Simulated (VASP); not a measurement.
# Converging a slab model of a single sheet of MoS2

Aim: find which settings matter for a slab model of a single sheet of MoS2, and what they cost.

Main program and level: VASP 6.6.1; PBEsol, no spin polarisation; plane waves and PAW (S, Mo), in the first sound run; inputs show where later runs differ.

## (1) The structure

The cell holds 3 atoms: 2 S and 1 Mo. Cell: a = 3.169 Å, b = 3.169 Å, c = 18.130 Å, α = 90.0°, β = 90.0°, γ = 120.0°. It derives from MoS2. 1 sheet cut from a layered arrangement of the crystal. Vacuum lies along c.

## (2) The base run

The base run sets the number that all others are held against.

Contents of INCAR:

```
SYSTEM = MoS2
PREC = Normal
ENCUT = 350
EDIFF = 1E-06
NELM = 120
ISMEAR = 0
SIGMA = 0.05
LREAL = .FALSE.
ALGO = Normal
GGA = PS
NBANDS = 15
LORBIT = 11
LWAVE = .FALSE.
LCHARG = .FALSE.
KPAR = 4
IDIPOL = 3
LDIPOL = .TRUE.
DIPOL = 0.5 0.5 0.5
LVHAR = .TRUE.
LVACPOTAV = .TRUE.
NEDOS = 1500
```

Contents of POSCAR:

```
MoS2
1.0
    3.1690000000      0.0000000000      0.0000000000
   -1.5845000000      2.7444345050      0.0000000000
    0.0000000000      0.0000000000     18.1302960000
S Mo
2 1
Direct
    0.6666666670      0.3333333330      0.5863277690
    0.6666666670      0.3333333330      0.4136722310
    0.3333333330      0.6666666670      0.5000000000
```

Contents of KPOINTS:

```
Automatic mesh
0
Gamma
9 9 1
0 0 0
```

PAW data sets: S and Mo (PBE family, release 64).

Launch:

```
$ mpirun -np 4 vasp_std
```

What it wrote:

```text
[banner, memory and clock lines left out]
running    4 mpi-ranks, on    1 nodes
 distrk:  each k-point on    1 cores,    4 groups
 distr:  one band on    1 cores,    1 groups

 POSCAR found type information on POSCAR S Mo
 POSCAR found :  2 types and       3 ions
|                                                                             |
|               ----> ADVICE to this user running VASP <----                  |
|                                                                             |
|     You enforced a specific xc type in the INCAR file but a different       |
|     [... a line on the potential file left out ...]
|     I HOPE YOU KNOW WHAT YOU ARE DOING!                                     |
|                                                                             |

 LDA part: xc-table for (Slater+PW92), standard interpolation
 POSCAR, INCAR and KPOINTS ok, starting setup
 FFT: planning ... GRIDC
 FFT: planning ... GRID_SOFT
 FFT: planning ... GRID
 WAVECAR not read
 entering main loop
       N       E                     dE             d eps       ncg     rms          rms(c)
DAV:   1     0.105903309453E+03    0.10590E+03   -0.53193E+03   360   0.669E+02
DAV:   2    -0.146580639114E+02   -0.12056E+03   -0.11481E+03   553   0.167E+02
DAV:   3    -0.247426939114E+02   -0.10085E+02   -0.99654E+01   493   0.578E+01
DAV:   4    -0.249265392319E+02   -0.18385E+00   -0.18324E+00   480   0.938E+00
DAV:   5    -0.249318914644E+02   -0.53522E-02   -0.53448E-02   493   0.151E+00    0.259E+01
DAV:   6    -0.237698477161E+02    0.11620E+01   -0.46108E+00   423   0.161E+01    0.871E+00
DAV:   7    -0.235975847754E+02    0.17226E+00   -0.24326E+00   438   0.136E+01    0.727E+00
DAV:   8    -0.233640148479E+02    0.23357E+00   -0.35198E-01   451   0.536E+00    0.142E+00
DAV:   9    -0.233639618867E+02    0.52961E-04   -0.61543E-02   486   0.170E+00    0.541E-01
DAV:  10    -0.233608368076E+02    0.31251E-02   -0.90152E-03   493   0.797E-01    0.122E-01
DAV:  11    -0.233606776234E+02    0.15918E-03   -0.85305E-04   472   0.266E-01    0.919E-02
DAV:  12    -0.233606332979E+02    0.44326E-04   -0.26903E-04   486   0.119E-01    0.610E-02
DAV:  13    -0.233605722944E+02    0.61003E-04   -0.34291E-04   479   0.104E-01    0.675E-02
DAV:  14    -0.233607000460E+02   -0.12775E-03   -0.66308E-05   423   0.720E-02    0.354E-02
DAV:  15    -0.233607728256E+02   -0.72780E-04   -0.23171E-05   451   0.315E-02    0.963E-03
DAV:  16    -0.233608207990E+02   -0.47973E-04   -0.91383E-06   430   0.138E-02    0.409E-03
DAV:  17    -0.233608453266E+02   -0.24528E-04   -0.47991E-06   455   0.795E-03    0.198E-03
DAV:  18    -0.233608686324E+02   -0.23306E-04   -0.63343E-07   408   0.355E-03    0.294E-03
DAV:  19    -0.233608963585E+02   -0.27726E-04   -0.20647E-06   403   0.603E-03    0.176E-03
DAV:  20    -0.233609029470E+02   -0.65885E-05   -0.31012E-07   377   0.298E-03    0.673E-04
DAV:  21    -0.233609050055E+02   -0.20585E-05   -0.11759E-07   362   0.153E-03    0.642E-04
DAV:  22    -0.233609054928E+02   -0.48724E-06   -0.24845E-08   348   0.814E-04
|                                                                             |
|           W    W    AA    RRRRR   N    N  II  N    N   GGGG   !!!           |
|           W    W   A  A   R    R  NN   N  II  NN   N  G    G  !!!           |
|           W    W  A    A  R    R  N N  N  II  N N  N  G       !!!           |
|           W WW W  AAAAAA  RRRRR   N  N N  II  N  N N  G  GGG   !            |
|           WW  WW  A    A  R   R   N   NN  II  N   NN  G    G                |
|           W    W  A    A  R    R  N    N  II  N    N   GGGG   !!!           |
|                                                                             |
|     Did not find any points to average over, which means that no vacuum     |
|     field-free region was found. Please increase the size of  your cell     |
|     in the dimension of the dipole correction to obtain accurate            |
|     workfunction values.                                                    |
|                                                                             |

   1 F= -.23360905E+02 E0= -.23360905E+02  d E =-.151596E-11
```

Run time: 3.2 s. Hardware: 4 MPI ranks of Intel Xeon 6975P-C (Granite Rapids), shared host; peak memory 0.6 GiB.

The logs omit lines about the potential files and the build; timing stands in the text.

Parts of OUTCAR (step 2):

```text
ion  position               nearest neighbor table
   1  0.667  0.333  0.586-   3 2.41   3 2.41   3 2.41
   2  0.667  0.333  0.414-   3 2.41   3 2.41   3 2.41
   3  0.333  0.667  0.500-   1 2.41   2 2.41   1 2.41   2 2.41   1 2.41   2 2.41

  LATTYP: Found a hexagonal cell.
 ALAT       =     3.1690000000
 C/A-ratio  =     5.7211410540

 Subroutine GETGRP returns: Found 12 space group operations
 (whereof 12 operations were pure point group operations)

The static configuration has the point symmetry D_3h.

 Found     12 irreducible k-points:

   k-points           NKPTS =     12   k-points in BZ     NKDIM =     12   number of bands    NBANDS=     15

   dimension x,y,z NGX =    16 NGY =   16 NGZ =   84
   dimension x,y,z NGXF=    32 NGYF=   32 NGZF=  168

   ENCUT  =  350.0 eV  25.72 Ry    5.07 a.u.   4.83  4.83 27.66*2*pi/ulx,y,z

   NELECT =      18.0000    total number of electrons

 k-points in reciprocal lattice and weights: Automatic mesh
   0.00000000  0.00000000  0.00000000       0.012
   0.11111111 -0.00000000  0.00000000       0.074
   0.22222222 -0.00000000  0.00000000       0.074
   0.33333333  0.00000000  0.00000000       0.074
   0.44444444 -0.00000000  0.00000000       0.074
   0.11111111  0.11111111  0.00000000       0.074
   0.22222222  0.11111111  0.00000000       0.148
   0.33333333  0.11111111  0.00000000       0.148
   0.44444444  0.11111111  0.00000000       0.074
   0.22222222  0.22222222  0.00000000       0.074
   0.33333333  0.22222222  0.00000000       0.148
   0.33333333  0.33333333  0.00000000       0.025

 dipolmoment           0.000000      0.000000      0.000000 electrons x Angstroem

 average (electrostatic) potential at core
       1 -93.4577       2 -93.4577       3 -45.3453

 E-fermi :  -1.9961

 k-point     1 :       0.0000    0.0000    0.0000
  band No.  band energies     occupation
    ...
      5      -4.8053      2.00000
      6      -3.9951      2.00000
      7      -3.6701      2.00000
      8      -3.6701      2.00000
      9      -2.2688      2.00000
     10       0.6198      0.00000
     11       0.6198      0.00000
     12       0.8569      0.00000
     13       0.8569      0.00000
     14       3.2526      0.00000
    ...

 k-point     2 :       0.1111   -0.0000    0.0000
  band No.  band energies     occupation
    ...
      5      -4.6847      2.00000
      6      -4.6108      2.00000
      7      -3.9525      2.00000
      8      -3.2795      2.00000
      9      -2.3645      2.00000
     10       0.3960      0.00000
     11       0.4068      0.00000
     12       0.6559      0.00000
     13       0.9179      0.00000
     14       3.5496      0.00000
    ...

 k-point     3 :       0.2222   -0.0000    0.0000
  band No.  band energies     occupation
    ...
      5      -5.5753      2.00000
      6      -4.5282      2.00000
      7      -4.1030      2.00000
      8      -3.4239      2.00000
      9      -2.8195      2.00000
     10      -0.0387      0.00000
     11       0.2665      0.00000
     12       0.5685      0.00000
     13       1.4846      0.00000
     14       4.2364      0.00000
    ...

  Total       -1.1872549     -1.1872549     -0.9250418      0.0000000     -0.0000000      0.0000000
  in kB      -12.0635341    -12.0635341     -9.3992223      0.0000000     -0.0000000      0.0000000
  external PRESSURE =     -11.1754302 kB  Pullay stress =       0.0000000 kB

  energy-cutoff  :      350.00
  volume of cell :      157.68
      direct lattice vectors                 reciprocal lattice vectors
     3.169000000  0.000000000  0.000000000     0.315556958  0.182186895  0.000000000
    -1.584500000  2.744434505  0.000000000     0.000000000  0.364373789  0.000000000
     0.000000000  0.000000000 18.130296000     0.000000000  0.000000000  0.055156298

 POSITION                                       TOTAL-FORCE (eV/Angst)
 -----------------------------------------------------------------------------------
      1.58450      0.91481     10.63030        -0.000000      0.000000     -0.274291
      1.58450      0.91481      7.50000         0.000000     -0.000000      0.274291
     -0.00000      1.82962      9.06515         0.000000      0.000000     -0.000000
 -----------------------------------------------------------------------------------
    total drift:                               -0.000002      0.000001      0.000000

  FREE ENERGIE OF THE ION-ELECTRON SYSTEM (eV)
  ---------------------------------------------------
  free  energy   TOTEN  =       -23.3609054928 eV

  energy  without entropy=      -23.3609054927  energy(sigma->0) =      -23.36090549

 vacuum level on the upper side and lower side of the slab         3.744         3.744

 total charge
# of ion       s       p       d       tot
------------------------------------------
    1        1.358   2.313   0.000   3.671
    2        1.358   2.313   0.000   3.671
    3        0.417   0.608   4.421   5.446
--------------------------------------------------
tot          3.132   5.234   4.421  12.788

[... 3 further parts left out ...]
```

This run has no spin polarisation, so a moment on Mo, if there is one, isn't seen. The gap is read on the k-mesh alone, so it is an upper bound where the band edges lie off the mesh. LASPH is off, so gradient terms of the non-spherical density inside the spheres are left out; for open d or f shells this can shift gaps and moments. The PAW data sets were made with PBE, which is usual practice but a small mismatch for other functionals. The data set Mo keeps the semicore shell frozen, which is cheaper and a little less accurate.

This step gave:

| Item | Value |
| --- | --- |
| electronic cycles | 22 |
| electrons | 18 |
| free energy (TOTEN) | -23.36 eV |
| Fermi energy | -1.996 eV |
| labelled metallic, from the levels on this mesh | no |
| dipole moment | 0, 0, 0 e·Å |
| vacuum levels | 3.744, 3.744 eV |
| ionisation potentials of the upper and lower face | 5.963, 5.963 eV |
| electron affinities of the upper and lower face | 4.236, 4.236 eV |
| highest filled level below the vacuum | 5.963 eV |
| gap on the k-mesh | 1.728 eV |
| least direct gap on the k-mesh | 1.728 eV |

Zero at the Fermi level. Table of planar average of the electrostatic potential by height:

```csv
height (Å),planar average of the electrostatic potential (eV)
0,5.74
1,5.74
2,5.74
3,5.74
4,5.74
5,5.72
6,5.29
7,-5.27
8,-8.34
9,-8.30
10,-6.32
11,-8.81
12,5.06
13,5.71
14,5.74
15,5.74
16,5.74
17,5.74
18,5.74
```

Density of states in the PAW spheres, an atom over height of the layer and energy from the Fermi level.

Values in states/eV, 22 rows by 3 columns, each cell a mean:
```
0.00 0.00 0.00
0.00 0.02 0.00
0.10 0.85 0.10
0.22 1.39 0.22
0.53 1.06 0.53
0.38 0.35 0.38
0.91 1.17 0.91
0.35 0.73 0.35
0.26 0.71 0.26
0.55 1.10 0.55
0.52 1.06 0.52
0.52 0.91 0.52
0.47 0.83 0.47
0.16 0.25 0.16
0.36 0.63 0.36
0.53 1.13 0.53
0.25 0.48 0.25
0.01 0.01 0.01
0.00 0.00 0.00
0.00 0.00 0.00
0.00 0.00 0.00
0.00 0.00 0.00
```
Columns: height of the layer (Å) from 7.5 to 10.6; rows upwards: energy from the Fermi level (eV) from -7.9 to 0.5.

Force by atom:

```csv
atom,x (eV/Å),y (eV/Å),z (eV/Å),size
S1,0.000,0.000,-0.274,0.274
S2,0.000,0.000,0.274,0.274
Mo3,0.000,0.000,0.000,0.000
```

The highest filled level lies 5.96 eV below the vacuum at the upper face.

Only the dipole across the slab is computed (IDIPOL = 3); zeros along the plane are no results.

The map of layer states is cut here 0.5 eV above the Fermi level, so it leaves out the states above that.

## (3) Another mesh, mesh points along a 3, k-mesh 3×3×1

The mesh decides how well the Fermi level or the band edge is found.

Changes to INCAR since step 2:

```diff
@@ -14,3 +14,3 @@
 LCHARG = .FALSE.
-KPAR = 4
+NCORE = 4
 IDIPOL = 3
@@ -20,2 +20 @@
 LVACPOTAV = .TRUE.
-NEDOS = 1500
```

POSCAR is that of step 2.

Contents of KPOINTS:

```
Automatic mesh
0
Gamma
3 3 1
0 0 0
```

Launch:

```
$ mpirun -np 4 vasp_std
```

What it wrote:

```text
[banner, memory and clock lines left out]
running    4 mpi-ranks, on    1 nodes
 distrk:  each k-point on    4 cores,    1 groups
 distr:  one band on    4 cores,    1 groups

 POSCAR found type information on POSCAR S Mo
 POSCAR found :  2 types and       3 ions
 [... a notice as in an earlier step ...]

 LDA part: xc-table for (Slater+PW92), standard interpolation
 POSCAR, INCAR and KPOINTS ok, starting setup
 FFT: planning ... GRIDC
 FFT: planning ... GRID_SOFT
 FFT: planning ... GRID
 WAVECAR not read
 entering main loop
       N       E                     dE             d eps       ncg     rms          rms(c)
DAV:   1     0.101990341553E+03    0.10199E+03   -0.51744E+03    90   0.659E+02
DAV:   2    -0.147350587276E+02   -0.11673E+03   -0.11102E+03   126   0.168E+02
DAV:   3    -0.246966599696E+02   -0.99616E+01   -0.98490E+01   118   0.576E+01
DAV:   4    -0.248813647201E+02   -0.18470E+00   -0.18420E+00   119   0.924E+00
DAV:   5    -0.248853005766E+02   -0.39359E-02   -0.39357E-02   111   0.137E+00    0.257E+01
DAV:   6    -0.238371016880E+02    0.10482E+01   -0.41957E+00   104   0.155E+01    0.871E+00
DAV:   7    -0.237112795026E+02    0.12582E+00   -0.22152E+00   133   0.142E+01    0.768E+00
DAV:   8    -0.234013865491E+02    0.30989E+00   -0.42219E-01   104   0.592E+00    0.149E+00
DAV:   9    -0.234020670509E+02   -0.68050E-03   -0.65268E-02   125   0.179E+00    0.607E-01
DAV:  10    -0.233985250143E+02    0.35420E-02   -0.10256E-02   118   0.861E-01    0.138E-01
DAV:  11    -0.233982978177E+02    0.22720E-03   -0.87850E-04   118   0.286E-01    0.945E-02
DAV:  12    -0.233982372832E+02    0.60534E-04   -0.25066E-04   125   0.119E-01    0.535E-02
DAV:  13    -0.233981747020E+02    0.62581E-04   -0.33853E-04   111   0.105E-01    0.641E-02
DAV:  14    -0.233983001316E+02   -0.12543E-03   -0.61478E-05    97   0.699E-02    0.285E-02
DAV:  15    -0.233983553924E+02   -0.55261E-04   -0.25624E-05   104   0.297E-02    0.134E-02
DAV:  16    -0.233984028255E+02   -0.47433E-04   -0.77627E-06    97   0.135E-02    0.296E-03
DAV:  17    -0.233984220365E+02   -0.19211E-04   -0.57101E-06   103   0.701E-03    0.328E-03
DAV:  18    -0.233984456413E+02   -0.23605E-04   -0.59999E-07    95   0.306E-03    0.203E-03
DAV:  19    -0.233984742900E+02   -0.28649E-04   -0.19728E-06    96   0.410E-03    0.975E-04
DAV:  20    -0.233984805024E+02   -0.62123E-05   -0.28927E-07    88   0.161E-03    0.359E-04
DAV:  21    -0.233984820064E+02   -0.15040E-05   -0.69372E-08    87   0.762E-04    0.162E-04
DAV:  22    -0.233984823751E+02   -0.36873E-06   -0.17680E-08    66   0.360E-04
 [... a notice as in an earlier step ...]

   1 F= -.23398482E+02 E0= -.23398482E+02  d E =-.419047E-14
```

Elapsed: 1.6 s, on 4 MPI ranks; peak memory 0.41 GiB; 3.8 s of CPU time.

Parts of OUTCAR (step 3):

```text
The static configuration has the point symmetry D_3h.

 Found      3 irreducible k-points:

   k-points           NKPTS =      3   k-points in BZ     NKDIM =      3   number of bands    NBANDS=     15

   NELECT =      18.0000    total number of electrons

 E-fermi :  -1.8765

 k-point     1 :       0.0000    0.0000    0.0000
  band No.  band energies     occupation
    ...
      5      -4.7488      2.00000
      6      -4.0242      2.00000
      7      -3.6622      2.00000
      8      -3.6622      2.00000
      9      -2.2753      2.00000
     10       0.6161      0.00000
     11       0.6161      0.00000
     12       0.8615      0.00000
     13       0.8615      0.00000
     14       3.2397      0.00000
    ...

 k-point     2 :       0.3333    0.0000    0.0000
  band No.  band energies     occupation
    ...
      5      -6.1460      2.00000
      6      -5.0415      2.00000
      7      -3.8715      2.00000
      8      -3.5079      2.00000
      9      -3.1881      2.00000
     10       0.0977      0.00000
     11       0.1495      0.00000
     12       1.2258      0.00000
     13       1.9131      0.00000
     14       5.0824      0.00000
    ...

  Total       -1.0898009     -1.0898009     -1.4350644      0.0000000      0.0000000      0.0000000
  in kB      -11.0733175    -11.0733175    -14.5814921      0.0000000      0.0000000      0.0000000
  external PRESSURE =     -12.2427090 kB  Pullay stress =       0.0000000 kB

 POSITION                                       TOTAL-FORCE (eV/Angst)
 -----------------------------------------------------------------------------------
      1.58450      0.91481     10.63030         0.000000      0.000000     -0.437095
      1.58450      0.91481      7.50000        -0.000000     -0.000000      0.437095
     -0.00000      1.82962      9.06515         0.000000      0.000000      0.000000
 -----------------------------------------------------------------------------------
    total drift:                               -0.000002      0.000001     -0.000000

  FREE ENERGIE OF THE ION-ELECTRON SYSTEM (eV)
  ---------------------------------------------------
  free  energy   TOTEN  =       -23.3984823751 eV

  energy  without entropy=      -23.3984823751  energy(sigma->0) =      -23.39848238

 vacuum level on the upper side and lower side of the slab         3.749         3.749

 total charge
# of ion       s       p       d       tot
------------------------------------------
    1        1.359   2.309   0.000   3.668
    2        1.359   2.309   0.000   3.668
    3        0.413   0.598   4.442   5.454
--------------------------------------------------
tot          3.131   5.216   4.442  12.789

[... 7 parts as in an earlier step ...]

[... 3 further parts left out ...]
```

A gap read on the k-mesh alone can miss the band edges.

This step gave:

| Property | Result |
| --- | --- |
| free energy (TOTEN) | -23.40 eV |
| Fermi energy | -1.877 eV |
| vacuum levels | 3.749, 3.749 eV |
| ionisation potentials of the upper and lower face | 5.890, 5.890 eV |
| electron affinities of the upper and lower face | 4.208, 4.208 eV |
| highest filled level below the vacuum | 5.890 eV |
| gap on the k-mesh | 1.683 eV |
| least direct gap on the k-mesh | 1.683 eV |

Force by atom:

```csv
atom,x (eV/Å),y (eV/Å),z (eV/Å),size
S1,0.000,0.000,-0.437,0.437
S2,0.000,0.000,0.437,0.437
Mo3,0.000,0.000,0.000,0.000
```

Against the base run its depth below the vacuum changes by -0.07 eV and the energy by -12.5 meV an atom.

(Continued in part 2 of 4.)

[Lines on the potential files, build, host, timing and source positions are cut from VASP's logs without a mark.]

[Logs are printed without paths, hosts, clocks, repeated set-up lines and the standing remarks that a program may print on its own settings, such as how far it seeks lower states.]

[Hosts, paths, dates, database ids (printed as entryN), source tags and the programs' standing remarks are cut or masked in the printed files.]

[In band tables of VASP the shares of atoms and orbitals are scaled to a sum of 1 inside the atoms' spheres.]

[Runs that stopped without an error message from VASP are left out.]
